A single layer of TiTe₂ is three atomic sheets thick: a triangular sheet of Ti between two of Te, with each Ti bonded octahedrally to six Te. The length and angle of these partly covalent Ti–Te bonds set the in-plane lattice constant a; van der Waals attraction holds the layers of the bulk crystal together. Valence and conduction bands overlap, so the layer is a semimetal.

The measured value comes from "Emergence of charge density waves and a pseudogap in single-layer TiTe2" (2017, doi:10.1038/s41467-017-00641-1). The film was grown on bilayer graphene on SiC, and a was read from the streak spacing in reflection high-energy electron diffraction.

quantity, as the paper describes it           measured     unit  conditions  method  source
a: in-plane lattice constant of single layer  3.78 ± 0.04  Å     –           RHEED   this paper

The paper calls the film unstrained because a agrees with the bulk value it cites, 3.777 Å, and is incommensurate with graphene, 2.46 Å. The pattern was taken after growth at 300 °C; how far the film had cooled is unclear. The (2 × 2) charge density wave appears only below 92 ± 3 K, with a height modulation of about 5 pm, and the paper's calculations could not resolve its energy. The undistorted three-atom cell, free-standing in vacuum, is therefore a fair model.

The plan was to relax that cell in VASP 6.6.1 at five levels. From memory, LDA usually gives lattices 1 to 2 % short and PBE up to about 1 % long, with PBEsol in between. D3(BJ) adds pairwise dispersion to PBE, which also acts between atoms inside one layer and should shorten a. r2SCAN+rVV10, a meta-GGA with nonlocal dispersion, was expected to cost the most and to treat the Ti 3d electrons better.

The first relaxation with PBEsol starts from the bulk a. In the input, GGA = PS selects the functional, and LATTICE_CONSTRAINTS frees the in-plane vectors while holding the vacuum direction fixed.

The input:

    === INCAR ===
    SYSTEM = TiTe2
    PREC = Accurate ; ENCUT = 600
    EDIFF = 1E-6 ; ISMEAR = 0
    SIGMA = 0.03 ; LREAL = .False.
    LASPH = .True. ; NELM = 80
    ALGO = Normal ; ISIF = 3
    LWAVE = .False. ; LCHARG = .False.
    GGA = PS ; IBRION = 2
    NSW = 90 ; EDIFFG = -0.01
    LATTICE_CONSTRAINTS = .TRUE. .TRUE. .FALSE.
    === KPOINTS ===
    Automatic mesh
    0
    Gamma
      9 9 1
      0 0 0
    === POSCAR ===
    TiTe2
    1.0
        3.7770000000      0.0000000000      0.0000000000
       -1.8885000000      3.2709779500      0.0000000000
        0.0000000000      0.0000000000     21.4153488000
    Te Ti
    2 1
    Direct
        0.3333333300      0.6666666700      0.4202593200
        0.6666666700      0.3333333300      0.5797406800
        0.0000000000      0.0000000000      0.5000000000
    === PAW datasets ===
    Te Ti_sv (PBE set)

Run as:

    mpirun -np 1 vasp_std > vasp.out

Printed output ([...] marks what is left out):

    --- OSZICAR ---
       1 F= -.17343426E+02 E0= -.17342664E+02  d E =-.173434E+02
       2 F= -.17374753E+02 E0= -.17374182E+02  d E =-.313271E-01
       3 F= -.17375680E+02 E0= -.17375108E+02  d E =-.322537E-01
    [...]
       7 F= -.17387836E+02 E0= -.17387265E+02  d E =-.121562E-01
       8 F= -.17387833E+02 E0= -.17387262E+02  d E =0.258018E-05
       9 F= -.17387909E+02 E0= -.17387337E+02  d E =-.725811E-04
    --- OUTCAR ---
     Subroutine INISYM returns: Found 12 space group operations
     Found     12 irreducible k-points:
       k-points           NKPTS =     12   k-points in BZ     NKDIM =     12   number of bands    NBANDS=     16
    [...]
      in kB       -0.0006877     -0.0006877      0.0334636      0.0000000     -0.0000000      0.0000000
      external PRESSURE =       0.0106960 kB  Pullay stress =       0.0000000 kB
    [...]
     VOLUME and BASIS-vectors are now :
      energy-cutoff  :      600.00
      volume of cell :      249.58
          direct lattice vectors                 reciprocal lattice vectors
         3.668397774  0.000000000  0.000000000     0.272598573  0.157384860  0.000000000
        -1.834198887  3.176925664  0.000000000    -0.000000000  0.314769719  0.000000000
         0.000000000  0.000000000 21.415348800     0.000000000  0.000000000  0.046695480
    [...]
     POSITION                                       TOTAL-FORCE (eV/Angst)
         -0.00000      2.11795      8.95972        -0.000000      0.000000     -0.004691
          1.83420      1.05898     12.45563         0.000000     -0.000000      0.004691
          0.00000      0.00000     10.70767        -0.000000      0.000000      0.000000
    [...]
      FREE ENERGIE OF THE ION-ELECTRON SYSTEM (eV)
      free  energy   TOTEN  =       -17.3879085086 eV
      energy  without entropy=      -17.3867658242  energy(sigma->0) =      -17.38733717
    [...]
     reached required accuracy - stopping structural energy minimisation
    [...]

The run used 12 min of wall time (12 min of CPU time) on 1 MPI rank of Intel Xeon Platinum 8488C (Sapphire Rapids), shared host; peak memory 0.47 GiB.

The first row under "direct lattice vectors" gives a. It has shrunk from 3.777 to 3.668 Å, the in-plane stress is nearly zero, and the run reports the required accuracy. Because the plane-wave basis belongs to the starting cell, each level was relaxed again from its own result with tighter thresholds. The PBE run below is such a second pass.

The input, as changes against the previous one (- removed, + added):

    -INCAR: EDIFF = 1E-6
    -INCAR: EDIFFG = -0.01
    +INCAR: EDIFF = 1E-7
    +INCAR: EDIFFG = -0.005
    -INCAR: GGA = PS
    +INCAR: GGA = PE
    -POSCAR: 3.77700 0.00000 0.00000
    -POSCAR: -1.88850 3.27098 0.00000
    +POSCAR: 3.74278 -0.00000 0.00000
    +POSCAR: -1.87139 3.24135 0.00000
    -POSCAR: 0.33333 0.66667 0.42026
    -POSCAR: 0.66667 0.33333 0.57974
    +POSCAR: 0.33333 0.66667 0.41818
    +POSCAR: 0.66667 0.33333 0.58182
    +PAW: [the cell comes from an earlier relaxation]

Command:

    mpirun -np 1 vasp_std > vasp.out

Output ([...] marks what is left out):

    --- OSZICAR ---
       1 F= -.16188620E+02 E0= -.16188049E+02  d E =-.161886E+02
       2 F= -.16188623E+02 E0= -.16188051E+02  d E =-.224502E-05
    --- OUTCAR ---
     Subroutine INISYM returns: Found 12 space group operations
     Found     12 irreducible k-points:
       k-points           NKPTS =     12   k-points in BZ     NKDIM =     12   number of bands    NBANDS=     16
    [...]
      in kB        0.0192506      0.0192506     -0.1163426      0.0000000      0.0000000      0.0000000
      external PRESSURE =      -0.0259472 kB  Pullay stress =       0.0000000 kB
    [...]
     VOLUME and BASIS-vectors are now :
      energy-cutoff  :      600.00
      volume of cell :      259.77
          direct lattice vectors                 reciprocal lattice vectors
         3.742534795 -0.000000000  0.000000000     0.267198585  0.154267175  0.000000000
        -1.871267397  3.241130207  0.000000000     0.000000000  0.308534350  0.000000000
         0.000000000  0.000000000 21.415348800     0.000000000  0.000000000  0.046695480
    [...]
     POSITION                                       TOTAL-FORCE (eV/Angst)
         -0.00000      2.16075      8.95571        -0.000000      0.000000      0.002025
          1.87127      1.08038     12.45964         0.000000     -0.000000     -0.002025
          0.00000     -0.00000     10.70767         0.000000      0.000000      0.000000
    [...]
      FREE ENERGIE OF THE ION-ELECTRON SYSTEM (eV)
      free  energy   TOTEN  =       -16.1886226165 eV
      energy  without entropy=      -16.1874799248  energy(sigma->0) =      -16.18805127
    [...]
     reached required accuracy - stopping structural energy minimisation
    [...]

Time: 2.5 min of wall time (2.4 min of CPU time) on 1 MPI rank of Intel Xeon Platinum 8488C (Sapphire Rapids), shared host; peak memory 0.43 GiB.

Here a moves only from 3.7428 to 3.7425 Å, so the relaxation itself is settled. The r2SCAN+rVV10 chain took about two hours of CPU time on one rank of an older Xeon; each of the others took about a quarter of an hour or less on newer ones.

quantity                         level         computed  measured     computed − measured
in-plane lattice constant a (Å)  PBE+D3(BJ)    3.681     3.78 ± 0.04  −0.099 (−2.6 %)
                                 PBE           3.743                  −0.037 (−1.0 %)
                                 LDA           3.634                  −0.146 (−3.9 %)
                                 r2SCAN+rVV10  3.780                  0.000
                                 PBEsol        3.668                  −0.112 (−3.0 %)

PBE and r2SCAN+rVV10 both fall within the experimental error, PBE only just, and the paper does not say how that error was derived. This measurement cannot rank the two. The other three miss by 2.5 to 3.7 times that error, always on the short side.

The measurement is not the likely culprit. A 3 % stretch of the film would spoil its agreement with the bulk value, and the bulk crystal shows the same fault: relaxed with PBE+D3(BJ), its a falls from 3.777 to 3.702 Å.

Temperature has the right sign but not the size. The computed cells are static; zero-point and thermal motion would lengthen a by roughly 0.1 to 0.5 % (a recalled size), at most about 0.02 Å at room temperature, and somewhat more if the film was still warm. Spin–orbit coupling is absent from the two inputs shown. Switched on at 3.681 Å, it raises the in-plane stress, which like all stresses here is averaged over a cell that is mostly vacuum, only from −0.003 to 0.040 GPa, which should lengthen a by less than 0.01 Å.

The sampling deserves more suspicion. A 9 × 9 × 1 mesh with 0.03 eV smearing is coarse for a semimetal. The paper's own single-layer value, apparently plain PBE, is 3.76 Å with a 24 × 24 × 1 mesh and a 320 eV cutoff, about 0.02 Å above the PBE result here. Mesh, cutoff and PAW datasets may all contribute to that difference. With a D3 correction the paper obtains 3.74 Å for two to four layers, about 0.04 Å above the bulk PBE+D3(BJ) value here and at the edge of the experimental error, so the miss of PBE+D3(BJ) may depend on the settings and on the form of the correction. If the three levels that miss shifted by 0.02 Å, this and room-temperature motion together would still leave them 0.06 to 0.11 Å short.

What remains is odd. LDA, PBEsol and PBE all lie roughly 1 to 3 % below where they usually fall, so a fault common to these runs cannot be excluded. The Ti–Te bond itself keeps the usual order, 2.72 Å in LDA, 2.75 in PBEsol and 2.78 in PBE; the short a goes with a thicker layer, 3.47 to 3.50 Å between the Te planes against 3.42 Å with r2SCAN+rVV10. Part of the miss therefore lies in the bond angle, not in the bond length. One conjecture is that these functionals share charge too freely between Te and the Ti 3d states. The paper found that adding U = 3 eV improved its band dispersions, which fits the idea but does not test it for the lattice. The paper's dense-mesh value lies well within the experimental error, so for PBE it cannot show whether anything beyond sampling is at fault, and its lower cutoff blurs the comparison further. Relaxing PBE and PBE+U on a dense mesh at the cutoff used here would help to separate the two causes.

The exact match of r2SCAN+rVV10 also needs care. It gives a longer a than PBE, against the usual order, though this comes from the flatter layer: its Ti–Te bond, 2.77 Å, is slightly shorter than that of PBE. Its first relaxation stopped after two ionic steps. It too began at 3.777 Å, so it hardly had to move. The second pass spent 66 min of CPU time on a single ionic step, more than the first pass took for two, a sign of slow convergence. Even so, 3.780 Å looks like a true minimum: the in-plane stress left there is only about 0.002 GPa, and a separate r2SCAN run without rVV10, held at 3.681 Å, shows an in-plane stress of 0.85 GPa that pushes the cell outward.

The functional was the one physical setting varied here, and it matters. Going from PBEsol to PBE, one GGA line in the input, lengthens a by roughly 0.07 Å at the same cutoff, mesh and smearing. That is nearly twice the experimental error, and it decides whether the computed layer agrees with the measured one.
